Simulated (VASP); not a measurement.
# Si (P6/mmm) in VASP: a series of runs, part 2 of 2

VASP 6.6.1. The steps go on from the part before.

### Step 5. Single point, PBEsol

Input file INCAR:

```
SYSTEM = Si
ALGO     = Normal         ! electronic algorithm
EDIFF    = 1E-6           ! SCF threshold, eV
ENCUT    = 520            ! plane-wave cutoff, eV
GGA      = PS             ! functional
ISIF     = 2              ! what is computed and relaxed
ISMEAR   = 0              ! smearing method
LASPH    = .TRUE.         ! aspherical terms in the spheres
LCHARG   = .FALSE.        ! write CHGCAR
LREAL    = .FALSE.        ! projectors in reciprocal space
LWAVE    = .FALSE.        ! write WAVECAR
NBANDS   = 8              ! bands
NELM     = 80             ! most SCF steps
PREC     = Accurate       ! precision mode
SIGMA    = 0.15           ! smearing width, eV
```

Input file KPOINTS:

```
k-points
0
G
  24 24 22
  0 0 0
```

Input file POSCAR:

```
Si
1.0
    2.5782686029      0.0000000000      0.0000000000
   -1.2891343015      2.2328461079      0.0000000000
    0.0000000000      0.0000000000      2.5478958992
Si
1
Direct
    0.0000000000      0.0000000000      0.0000000000
```

Potentials or basis: VASP PAW PBE potentials, release 64 (Si).

Started as:

```bash
$ cat potpaw_PBE.64/Si/POTCAR > POTCAR
$ mpirun -np 1 vasp_std > vasp.out
```

OUTCAR:

```text
SYSTEM = Si
   EDIFF = 1E-6
   ENCUT = 520
   GGA = PS
   ISIF = 2
   ISMEAR = 0
   LASPH = .TRUE.
   LREAL = .FALSE.
   NELM = 80
   PREC = Accurate

 ion  position               nearest neighbor table
   1  0.000  0.000  0.000-

  LATTYP: Found a hexagonal cell.
 ALAT       =     2.5782686029
 C/A-ratio  =     0.9882197287

  Lattice vectors:

 A1 = (   2.5782686029,   0.0000000000,   0.0000000000)
 A2 = (  -1.2891343015,   2.2328461079,   0.0000000000)
[... 437 lines left out ...]
  band No.  band energies     occupation
      1       2.0237      2.00000
      2       3.2816      2.00000
      3      14.3415      0.00000
      4      17.6394      0.00000
      5      21.3059      0.00000
      6      23.6999      0.00000
      7      26.1748      0.00000
      8      27.5557      0.00000

 [... further k-points ...]
[... 5 lines left out ...]
  --------------------------------------------------------------------------------------
  -------------------------------------------------------------------------------------
  Total        0.4708537      0.4708537     -0.7046558     -0.0000000     -0.0000000      0.0000000
  in kB       51.4313532     51.4313532    -76.9695594     -0.0000000     -0.0000000      0.0000000
  external PRESSURE =       8.6310490 kB  Pullay stress =       0.0000000 kB

 VOLUME and BASIS-vectors are now :
 -----------------------------------------------------------------------------
  energy-cutoff  :      520.00
  volume of cell :       14.67
      direct lattice vectors                 reciprocal lattice vectors
     2.578268603  0.000000000  0.000000000     0.387857184  0.223929450  0.000000000
    -1.289134302  2.232846108  0.000000000     0.000000000  0.447858899  0.000000000
     0.000000000  0.000000000  2.547895899     0.000000000  0.000000000  0.392480713

 POSITION                                       TOTAL-FORCE (eV/Angst)
 -----------------------------------------------------------------------------------
      0.00000      0.00000      0.00000         0.000000      0.000000      0.000000
 -----------------------------------------------------------------------------------
    total drift:                               -0.000000     -0.000000      0.000000

  FREE ENERGIE OF THE ION-ELECTRON SYSTEM (eV)
  ---------------------------------------------------
  free  energy   TOTEN  =        -5.5323463556 eV

  energy  without entropy=       -5.5281458049  energy(sigma->0) =       -5.53024608
```

Wall time 19 s (1 thread of Intel Xeon 6975P-C (Granite Rapids), shared host); peak memory 0.17 GiB.

Results:

```yaml
Free_energy: -5.5323 eV
Pressure: 0.9 GPa
Band_gap_on_the_k_mesh: none (metal or under the smearing width)
```

Caveat: the PAW data sets were made with another functional, which shifts forces and pressure a little.

### Step 6. Single point, PBEsol

Input file INCAR:

```
SYSTEM = Si
PREC     = Accurate       ! precision mode
ENCUT    = 520            ! plane-wave cutoff, eV
EDIFF    = 1E-6           ! SCF threshold, eV
ISMEAR   = 0              ! smearing method
SIGMA    = 0.15           ! smearing width, eV
LREAL    = .False.        ! projectors in reciprocal space
LASPH    = .True.         ! aspherical terms in the spheres
NELM     = 80             ! most SCF steps
ALGO     = Normal         ! electronic algorithm
ISIF     = 2              ! what is computed and relaxed
LWAVE    = .False.        ! write WAVECAR
LCHARG   = .False.        ! write CHGCAR
GGA      = PS             ! functional
NBANDS   = 8              ! bands
```

Input file KPOINTS:

```
regular mesh
0
Gamma
  24 24 22
  0 0 0
```

Input file POSCAR:

```
Si
1.0
    2.8228941736      0.0000000000      0.0000000000
   -1.4114470868      2.4446980665      0.0000000000
    0.0000000000      0.0000000000      2.1254397823
Si
1
Direct
    0.0000000000      0.0000000000      0.0000000000
```

Potentials or basis: VASP PAW PBE potentials, release 64 (Si).

Started as:

```bash
$ cat potpaw_PBE.64/Si/POTCAR > POTCAR
$ mpirun -np 1 vasp_std > vasp.out
```

It took 17 s on 1 thread of Intel Xeon 6975P-C (Granite Rapids), shared host; peak memory 0.18 GiB.

The run converged. Its results:

* Free energy: -5.0442 eV
* Pressure: 17.0 GPa
* Band gap on the k mesh: none (metal or under the smearing width)

Stress tensor (GPa, compression positive):
```
-12.12   0.00   0.00
  0.00 -12.12   0.00
  0.00   0.00  75.23
```

Levels at points of the mesh, in eV from the Fermi level:
```csv
k point,band 1,band 2,band 3,band 4,band 5
"(0.00, 0.00, 0.00)",-14.09,6.36,6.36,7.79,10.02
"(0.50, 0.00, 0.00)",-9.25,-6.97,2.51,4.76,17.89
"(0.00, 0.00, 0.50)",-6.70,-5.93,12.86,12.86,13.01
"(0.50, 0.00, 0.50)",-3.27,-0.27,0.10,1.91,9.04
```

Caveat: so large a pressure means that the cell lies far from this level's equilibrium, or that cutoff or potentials fall short; the potentials were made for another functional, which shifts forces and pressure.

### Step 7. Single point, PBEsol

Input file INCAR:

```
SYSTEM = Si
PREC = Accurate
ENCUT = 520
EDIFF = 1E-7
ISMEAR = 0
SIGMA = 0.15
LREAL = .FALSE.
LASPH = .TRUE.
NELM = 100
ALGO = Normal
ISIF = 2
LWAVE = .FALSE.
LCHARG = .FALSE.
GGA = PS
NBANDS = 8
```

Input file KPOINTS:

```
regular mesh
0
G
  24 24 22
  0 0 0
```

Input file POSCAR:

```
Si
1.0
    2.4010994167      0.0000000000      0.0000000000
   -1.2005497084      2.0794130919      0.0000000000
    0.0000000000      0.0000000000      2.9377694841
Si
1
Direct
    0.0000000000      0.0000000000      0.0000000000
```

Started as:

```bash
$ cat potpaw_PBE.64/Si/POTCAR > POTCAR
$ mpirun -np 1 vasp_std > vasp.out
```

Run time: 23 s. Hardware: 1 thread of Intel Xeon 6975P-C (Granite Rapids), shared host; peak memory 0.17 GiB.

It converged, with:

| Property | Result |
| --- | --- |
| Free energy | -5.1364 eV |
| Pressure | 10.8 GPa |
| Band gap on the k mesh | none (metal or under the smearing width) |

Stress tensor (GPa, compression positive):
```
 25.05   0.00   0.00
  0.00  25.05   0.00
  0.00   0.00 -17.63
```

Levels at points of the mesh, in eV from the Fermi level:
| k point | band 1 | band 2 | band 3 | band 4 | band 5 |
| --- | --- | --- | --- | --- | --- |
| (0.00, 0.00, 0.00) | -14.58 | 1.20 | 3.81 | 14.86 | 14.86 |
| (0.50, 0.00, 0.00) | -6.82 | -5.97 | 7.99 | 8.08 | 8.44 |
| (0.00, 0.00, 0.50) | -12.38 | -7.47 | 15.74 | 15.74 | 17.04 |
| (0.50, 0.00, 0.50) | -5.21 | -3.33 | -0.28 | 1.73 | 9.92 |

Caveat: the PAW data sets were made with another functional, which shifts forces and pressure a little.
